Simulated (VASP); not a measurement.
# Al14GeO24 (a cell with a defect) in VASP: relaxation of the atoms with PBE

Aim: the relaxation of the atoms of Al14GeO24 (a cell with a defect) with PBE.

All numbers are computed with VASP 6.6.1; they aren't measurements. Logs are shortened: lines on timing, memory, paths and dates and some standing lists are left out, and cuts for length are marked.

### Step 1. The cell of the first run

The cell holds a defect, 39 atoms: a = 5.181 Å, b = 10.361 Å, c = 10.361 Å, α = 55.29°, β = 55.29°, γ = 55.29°.

### Step 2. Relaxation of the atoms, PBE

INCAR reads:

```
SYSTEM = Al14GeO24
PREC = Accurate ; ENCUT = 520
EDIFF = 1E-7 ; ISMEAR = -1
SIGMA = 0.01 ; LREAL = Auto
LASPH = .True. ; NELM = 120
ALGO = Normal ; ISIF = 2
LWAVE = .False. ; LCHARG = .False.
GGA = PE ; IBRION = 2
NSW = 90 ; EDIFFG = -0.02
NELECT = 202.0 ; GGA_COMPAT = .False.
NELMIN = 4
```

KPOINTS reads:

```
Automatic mesh
0
Gamma
  1 1 1
  0.25 0.25 0.25
```

POSCAR reads:

```
Al14GeO24
1.0
    2.4039417600      1.3879164200      4.3742070900
   -4.8078835200      2.7758328500      8.7484141900
    0.0000000000     -5.5516656900      8.7484141900
Ge Al O
1 14 24
Direct
    0.8520960000      0.4260480000      0.4260480000
    0.1487283900      0.0757242900      0.0721826900
    0.3521122900      0.1760561500      0.1760561500
    0.6445581200      0.3273913500      0.8185492600
    0.8453647500      0.4288841900      0.9246550600
    0.1478877100      0.0739438500      0.5739438500
    0.3521122900      0.1760561500      0.6760561500
    0.6498392100      0.8167239700      0.3264184800
    0.8492114400      0.9218241700      0.4289393800
    0.1478877100      0.5739438500      0.0739438500
    0.3521122900      0.6760561500      0.1760561500
    0.6516374600      0.8231771300      0.8226530000
    0.8600112200      0.9226682100      0.9236976700
    0.1478877100      0.5739438500      0.5739438500
    0.3556447100      0.6711999600      0.6810812200
    0.4452027700      0.0268023400      0.3739531700
    0.9438508600      0.1250000000      0.2780745700
    0.0561491400      0.3750000000      0.2219254300
    0.7515528900      0.2203004500      0.0267664200
    0.2500000000      0.2780745700      0.4719254300
    0.5561491400      0.4719254300      0.1250000000
    0.4445367200      0.0278970500      0.8748393400
    0.9429582900      0.1252619400      0.7779382600
    0.0536757900      0.3748253000      0.7232206900
    0.7500000000      0.2219254300      0.5280745700
    0.2494233500      0.2750521800      0.9698204100
    0.5561491400      0.4719254300      0.6250000000
    0.4438508600      0.5280745700      0.3750000000
    0.9438508600      0.6250000000      0.2780745700
    0.0567457200      0.8805094800      0.2203672700
    0.7450828800      0.7226634700      0.0284406400
    0.2490541400      0.7782404200      0.4716157200
    0.5583292600      0.9732805700      0.1225806400
    0.4346329700      0.5285757200      0.8850782700
    0.9313725800      0.6266819400      0.7835085300
    0.0582413100      0.8754352800      0.7208072300
    0.7560437300      0.7199553900      0.5278968900
    0.2553879600      0.7843430700      0.9654246800
    0.5577901200      0.9637460000      0.6281408600
```

Potentials or basis: VASP PAW PBE potentials, release 64 (Ge_d, Al, O).

Command:

```console
> cat potpaw_PBE.64/Ge_d/POTCAR potpaw_PBE.64/Al/POTCAR potpaw_PBE.64/O/POTCAR > POTCAR
> mpirun -np 1 vasp_std > vasp.out
```

OUTCAR:

```text
SYSTEM = Al14GeO24
   PREC = Accurate
   ENCUT = 520
   EDIFF = 1E-7
   ISMEAR = -1
   LREAL = Auto
   LASPH = .True.
   NELM = 120
   ISIF = 2
   GGA = PE
   IBRION = 2
   NSW = 90
   EDIFFG = -0.02
   NELECT = 202.0
   NELMIN = 4

 ion  position               nearest neighbor table
   1  0.852  0.426  0.426-  20 1.87  27 1.87  29 1.87  28 1.99  25 1.99  18 1.99  14 2.82  10 2.82
                             6 2.82
   2  0.149  0.076  0.072-  30 1.84  19 1.87  22 1.87  26 1.94  33 1.99  17 2.00   3 2.68   5 2.83
                            13 2.85   9 2.86   7 3.24   3 3.26  11 3.27
   3  0.352  0.176  0.176-  16 1.87  18 1.87  19 1.87  33 1.99  17 1.99  26 2.02   2 2.68   4 2.86
                             8 2.87   6 3.25  10 3.25   2 3.26
   4  0.645  0.327  0.819-  27 1.82  23 1.88  26 1.89  24 1.99  19 2.03  34 2.05   5 2.69  15 2.75
                             7 2.83   3 2.86   5 3.26  13 3.30
   5  0.845  0.429  0.925-  35 1.85  21 1.87  26 1.90  34 1.94  24 1.98  19 2.01   4 2.69  10 2.79
                            14 2.81   2 2.83  12 3.23   4 3.26
   6  0.148  0.074  0.574-  36 1.87  25 1.87  16 1.89  23 1.99  20 1.99  39 2.00   7 2.68  13 2.80
                             9 2.81   1 2.82   3 3.25   7 3.25  15 3.28
   7  0.352  0.176  0.676-  25 1.87  22 1.87  24 1.88  20 1.99  23 1.99  39 2.05   6 2.68  12 2.83
                             4 2.83   2 3.24  14 3.25   6 3.25
   8  0.650  0.817  0.326-  29 1.83  32 1.85  33 1.92  37 1.99  16 2.03  30 2.05   9 2.69  11 2.81
                            15 2.83   3 2.87   9 3.27  13 3.28
   9  0.849  0.922  0.429-  39 1.86  32 1.87  17 1.92  37 1.95  30 1.97  16 1.99   8 2.69  14 2.79
[... 23 lines left out ...]
  26  0.249  0.275  0.970-   4 1.89   5 1.90   2 1.94   3 2.02
  27  0.556  0.472  0.625-   4 1.82   1 1.87  15 1.98  14 1.99
  28  0.444  0.528  0.375-  14 1.87  11 1.87   1 1.99
  29  0.944  0.625  0.278-   8 1.83   1 1.87  11 1.99  10 1.99
  30  0.057  0.881  0.220-   2 1.84  11 1.91   9 1.97   8 2.05
  31  0.745  0.723  0.028-  11 1.86  10 1.89  13 1.98  12 1.98
  32  0.249  0.778  0.472-   8 1.85   9 1.87  14 1.99  15 2.04
  33  0.558  0.973  0.123-  13 1.90   8 1.92   3 1.99   2 1.99
  34  0.435  0.529  0.885-  10 1.79  15 1.89   5 1.94   4 2.05
  35  0.931  0.627  0.784-  12 1.82   5 1.85  15 2.03  14 2.04
  36  0.058  0.875  0.721-   6 1.87  15 1.89  13 1.96  12 1.99
  37  0.756  0.720  0.528-  14 1.85  15 1.90   9 1.95   8 1.99
  38  0.255  0.784  0.965-  12 1.84  13 1.84  11 2.02  10 2.05
  39  0.558  0.964  0.628-  12 1.84   9 1.86   6 2.00   7 2.05

  LATTYP: Found a base centered monoclinic cell.
 ALAT       =    14.1357249055
 B/A-ratio  =     0.6802457681
 C/A-ratio  =     0.3664920511
 COS(beta)  =    -0.1016821385

  Lattice vectors:

 A1 = (   7.2118252800,  -1.3879164300,  -4.3742071000)
 A2 = (   2.4039417600,   6.9395821100,  -4.3742071000)
 A3 = (   2.4039417600,   1.3879164200,   4.3742070900)

Analysis of symmetry for initial positions (statically):
=====================================================================
 Subroutine PRICEL returns:
 Original cell was already a primitive cell.

 Routine SETGRP: Setting up the symmetry group for a
 base centered monoclinic supercell.

 Subroutine GETGRP returns: Found  1 space group operations
 (whereof  1 operations were pure point group operations)
 out of a pool of  4 trial point group operations.

The static configuration has the point symmetry C_1 .

Analysis of symmetry for dynamics (positions and initial velocities):
=====================================================================
 Subroutine PRICEL returns:
 Original cell was already a primitive cell.

 Routine SETGRP: Setting up the symmetry group for a
 base centered monoclinic supercell.

 Subroutine GETGRP returns: Found  1 space group operations
 (whereof  1 operations were pure point group operations)
 out of a pool of  4 trial point group operations.

The dynamic configuration has the point symmetry C_1 .

 Subroutine INISYM returns: Found  1 space group operations
 (whereof  1 operations are pure point group operations),
 and found     1 'primitive' translations

----------------------------------------------------------------------------------------

                                     Primitive cell

  volume of cell :     350.2659

  direct lattice vectors                    reciprocal lattice vectors
     2.403941760  1.387916420  4.374207090     0.207991728  0.120084080  0.076204287
    -4.807883520  2.775832850  8.748414190    -0.103995864  0.060042040  0.038102144
[... 96 lines left out ...]
 Generating k-lattice:

  Cartesian coordinates                     Fractional coordinates (reciprocal lattice)
     0.207991728  0.120084080  0.076204287     1.000000000  0.000000000  0.000000000
    -0.103995864  0.060042040  0.038102144    -0.000000000  1.000000000  0.000000000
    -0.000000000 -0.120084080  0.038102144     0.000000000  0.000000000  1.000000000

  Length of vectors
     0.251967932  0.125983966  0.125983966

  Shift w.r.t. Gamma in fractional coordinates (k-lattice)
     0.250000000  0.250000000  0.250000000

 Subroutine IBZKPT returns following result:
 ===========================================

 Found      1 irreducible k-points:

 Following reciprocal coordinates:
            Coordinates               Weight
  0.250000  0.250000  0.250000      2.000000
   k-points           NKPTS =      1   k-points in BZ     NKDIM =      1   number of bands    NBANDS=    121
   number of dos      NEDOS =    301   number of ions     NIONS =     39
   total plane-waves  NPLWV = 256000
   dimension x,y,z NGX =    40 NGY =   80 NGZ =   80
   dimension x,y,z NGXF=    80 NGYF=  160 NGZF=  160
   ions per type =               1  14  24
   NGX,Y,Z   is equivalent  to a cutoff of  12.84, 12.84, 12.84 a.u.
   NGXF,Y,Z  is equivalent  to a cutoff of  25.67, 25.67, 25.67 a.u.
 SYSTEM =  Al14GeO24
   PREC   = accura    normal or accurate (medium, high low for compatibility)
   ISTART =      0    job   : 0-new  1-cont  2-samecut
   ICHARG =      2    charge: 1-file 2-atom 10-const
   ISPIN  =      1    spin polarized calculation?
   LNONCOLLINEAR =      F non collinear calculations
   LSORBIT =      F    spin-orbit coupling
   LASPH  =      T    aspherical Exc in radial PAW
   ENCUT  =  520.0 eV  38.22 Ry    6.18 a.u.   9.63 19.27 19.27*2*pi/ulx,y,z
   NELM   =    120;   NELMIN=  4; NELMDL= -5     # of ELM steps
   EDIFF  = 0.1E-06   stopping-criterion for ELM
   LREAL  =      T    real-space projection
   EDIFFG = -.2E-01   stopping-criterion for IOM
   NSW    =     90    number of steps for IOM
   IBRION =      2    ionic relax: 0-MD 1-quasi-New 2-CG
   NFREE  =      1    steps in history (QN), initial steepest desc. (CG)
   ISIF   =      2    stress and relaxation
   ISYM   =      2    0-nonsym 1-usesym 2-fastsym
   POTIM  = 0.5000    time-step for ionic-motion
   TEBEG  =    0.0;   TEEND  =   0.0 temperature during run
   PSTRESS=    0.0 pullay stress
   NELECT =     202.0000    total number of electrons
   NUPDOWN=      -1.0000    fix difference up-down
   EMIN   =  10.00;   EMAX   =-10.00  energy-range for DOS
   EFERMI =   0.00;   METHOD = LEGACY
   ISMEAR =    -1;   SIGMA  =   0.01  broadening in eV -4-tet -1-fermi 0-gaus
   EFERMI_NEDOS =   21; number of points for ismear=-14 and -15
   IALGO  =     38    algorithm
   IMIX   =      4    mixing-type and parameters
     AMIX     =   0.40;   BMIX     =  1.00
     AMIX_MAG =   1.60;   BMIX_MAG =  1.00
  volume/ion in A,a.u.               =       8.98        60.61
  Fermi-wavevector in a.u.,A,eV,Ry     =   1.362676  2.575085 25.264474  1.856886
  Thomas-Fermi vector in A             =   2.489145
   LORBIT       =      0    0 simple, 1 ext, 2 COOP (PROOUT), +10 PAW based schemes
   GGA     = PE    functional components
   LHFCALC =     F    Hartree Fock is set to
   AEXX    =    0.0000 exact exchange contribution
   IVDW    =     0    specifies the selected vdW correction
   LEPSILON=     F    determine dielectric tensor
   LRPA    =     F    only Hartree local field effects (RPA)
 conjugate gradient relaxation of ions
 non-spin polarized calculation
  energy-cutoff  :      520.00
  volume of cell :      350.27
 maximum number of plane-waves:      9444
 NGX is ok and might be reduce to    40
   NGX = 19   NGY = 39   NGZ = 39

--------------------------------------- Ionic step        1  -------------------------------------------

 number of electron     202.0000022 magnetization

 Free energy of the ion-electron system (eV)
  ---------------------------------------------------
  ext. energy  EPLUGINS =         0.00000000
  ---------------------------------------------------
  free energy    TOTEN  =      -267.75241432 eV

  energy without entropy =     -267.75241432  energy(sigma->0) =     -267.75241432

------------------------ aborting loop because EDIFF is reached ----------------------------------------

  FORCE on cell =-STRESS in cart. coord.  units (eV):
  Direction    XX          YY          ZZ          XY          YZ          ZX
  --------------------------------------------------------------------------------------
  -------------------------------------------------------------------------------------
  Total       23.1555047     23.3940221     23.6250750     -0.5102867     -0.3702577     -0.4292080
  in kB      105.9173229    107.0083433    108.0652194     -2.3341406     -1.6936232     -1.9632724
  external PRESSURE =     106.9969619 kB  Pullay stress =       0.0000000 kB
[... 200 lines left out ...]
  FREE ENERGIE OF THE ION-ELECTRON SYSTEM (eV)
  ---------------------------------------------------
  free  energy   TOTEN  =      -270.4310636019 eV

  energy  without entropy=     -270.4310636019  energy(sigma->0) =     -270.43106360

[... ionic steps 4 to 15 ...]

--------------------------------------- Ionic step       16  -------------------------------------------

 number of electron     202.0000013 magnetization

------------------------ aborting loop because EDIFF is reached ----------------------------------------
[... 141 lines left out ...]
--------------------------------------- Ionic step       18  -------------------------------------------

 number of electron     202.0000012 magnetization

 Free energy of the ion-electron system (eV)
  ---------------------------------------------------
  ext. energy  EPLUGINS =         0.00000000
  ---------------------------------------------------
  free energy    TOTEN  =      -271.24398729 eV

  energy without entropy =     -271.24398729  energy(sigma->0) =     -271.24398729

 E-fermi :   6.3064     XC(G=0): -11.4959

 val. band max:        6.0527265405   @ k =   0.2500   0.2500   0.2500
 cond. band min:      11.0379705282   @ k =   0.2500   0.2500   0.2500
 fundamental gap:      4.9852439877
 Fermi energy:         6.3064182320

 k-point     1 :       0.2500    0.2500    0.2500
  band No.  band energies     occupation
      1     -17.8830      2.00000
      2     -17.8704      2.00000
      3     -17.6940      2.00000
      4     -17.6470      2.00000
      5     -17.6432      2.00000
      6     -13.6588      2.00000
[... 105 lines left out ...]
    112      15.0884      0.00000
    113      15.2869      0.00000
 [bands above 113 left out]

------------------------ aborting loop because EDIFF is reached ----------------------------------------

  FORCE on cell =-STRESS in cart. coord.  units (eV):
  Direction    XX          YY          ZZ          XY          YZ          ZX
  --------------------------------------------------------------------------------------
  -------------------------------------------------------------------------------------
  Total       25.2169021     27.0019235     30.1709453      0.4112099     -0.5299522     -0.5192148
  in kB      115.3465147    123.5115144    138.0071733      1.8809457     -2.4240937     -2.3749790
  external PRESSURE =     125.6217341 kB  Pullay stress =       0.0000000 kB
[... 54 lines left out ...]
  FREE ENERGIE OF THE ION-ELECTRON SYSTEM (eV)
  ---------------------------------------------------
  free  energy   TOTEN  =      -271.2439872905 eV

  energy  without entropy=     -271.2439872905  energy(sigma->0) =     -271.24398729

 reached required accuracy - stopping structural energy minimisation
```

Wall time 31 min (1 thread of AMD EPYC 7R43 (Zen 3), shared host); peak memory 0.58 GiB.

Results:

```yaml
Free_energy: -271.2440 eV
Energy_gained_by_relaxing: 89.5 meV/atom
Ionic_steps: 18
Largest_force_after_relaxing: 0.016 eV/Å
```

Forces on the atoms (eV/Å):
```
Ge   0.010  0.003  0.005
Al   0.003  0.002 -0.005
Al  -0.001  0.005  0.006
Al  -0.009  0.007  0.004
Al  -0.008  0.002 -0.004
Al  -0.002 -0.005 -0.005
Al  -0.007  0.002  0.001
Al  -0.003  0.001 -0.002
Al  -0.002 -0.006  0.000
Al  -0.002  0.007 -0.001
Al   0.001  0.007 -0.003
Al   0.006 -0.005  0.007
Al   0.001  0.001 -0.015
Al  -0.004 -0.010  0.004
Al   0.005 -0.006  0.005
O    0.007 -0.001  0.004
O    0.005 -0.008 -0.007
O    0.004 -0.011  0.005
O    0.005 -0.001  0.000
O    0.002  0.006  0.001
O   -0.004 -0.008 -0.001
O   -0.007 -0.006 -0.009
O   -0.006 -0.002 -0.003
O    0.011  0.003  0.006
O   -0.004 -0.004  0.003
O    0.001 -0.001  0.002
O    0.006  0.004  0.003
O   -0.004  0.006  0.003
O   -0.003  0.006  0.004
O   -0.001 -0.005  0.005
O    0.001  0.001 -0.004
O    0.001  0.007  0.004
O    0.002 -0.002  0.001
O    0.002  0.001  0.006
O    0.008  0.000  0.000
O   -0.009  0.006 -0.005
O    0.004  0.005  0.009
O   -0.004 -0.005 -0.009
O   -0.004  0.007 -0.010
```

The path:
```
step  energy change (eV)  largest force (eV/Å)  pressure (GPa)
   1              0.0000                5.7232           10.70
   2             -0.6216                6.0181           15.19
   3             -2.6786                1.8321           11.53
   4             -3.2783                0.8621           12.19
   5             -3.2852                0.9151           12.33
   6             -3.4358                0.3323           12.41
   7             -3.4360                0.3359           12.41
   8             -3.4742                0.2736           12.53
   9             -3.4742                0.2738           12.53
  10             -3.4854                0.1487           12.53
  11             -3.4854                0.1367           12.53
  12             -3.4890                0.0698           12.56
  13             -3.4891                0.0713           12.56
  14             -3.4906                0.0513           12.56
  15             -3.4907                0.0534           12.56
  16             -3.4913                0.0295           12.57
  17             -3.4913                0.0290           12.57
  18             -3.4916                0.0155           12.56
```

Final structure:
```xyz
39
Lattice="2.4039 1.3879 4.3742 -4.8079 2.7758 8.7484 0.0000 -5.5517 8.7484" Properties=species:S:1:pos:R:3 pbc="T T T"
Ge    0.0519   -0.0053   10.9937
Al    0.0138   -0.0426    1.9175
Al   -0.1204   -0.0852    4.5823
Al    0.0200   -2.8017   12.8935
Al    0.0064   -2.8234   15.5834
Al    0.0046   -2.7892    6.3311
Al   -0.0374   -2.6669    8.9525
Al   -2.3960    1.4183   12.8868
Al   -2.4239    1.4291   15.5826
Al   -2.3750    1.4595    6.3613
Al   -2.2347    1.3171    8.9821
Al   -2.4354   -1.4086   17.2607
Al   -2.4199   -1.3920   19.9288
Al   -2.4386   -1.4157   10.7161
Al   -2.4161   -1.3729   13.3585
O     0.9424   -1.3875    5.4629
O     1.8175    0.1526    7.5865
O    -1.6531   -0.0172    5.5592
O     0.7190    1.4839    5.4537
O    -0.7939   -1.6212    7.5803
O    -1.0244    1.5404    7.6411
O     0.9207   -4.1573    9.8347
O     1.6794   -2.7169   12.0616
O    -1.6790   -2.8935    9.8495
O     0.7829   -1.3651    9.8861
O    -0.7361   -4.2714   12.0272
O    -0.9381   -1.4188   12.0251
O    -1.5410   -0.0336    9.9696
O    -0.7247    1.4770   12.0335
O    -4.0032    1.2651    9.7837
O    -1.6561    2.9008    9.8499
O    -3.1508   -0.1219   12.0697
O    -3.2820    2.7892   12.0162
O    -1.4831   -2.7407   14.1717
O    -0.7556   -1.2616   16.3962
O    -4.0740   -1.5013   14.2116
O    -1.6800    0.1074   14.2274
O    -3.1851   -2.8416   16.3781
O    -3.3347    0.0051   16.4010
```

Caveat: the k points lie up to 1.22 Å⁻¹ apart; the cell carries a net charge on a neutralising background, which shifts energy and pressure; the cell is charged against a uniform background, so pressure and absolute levels hang on convention.
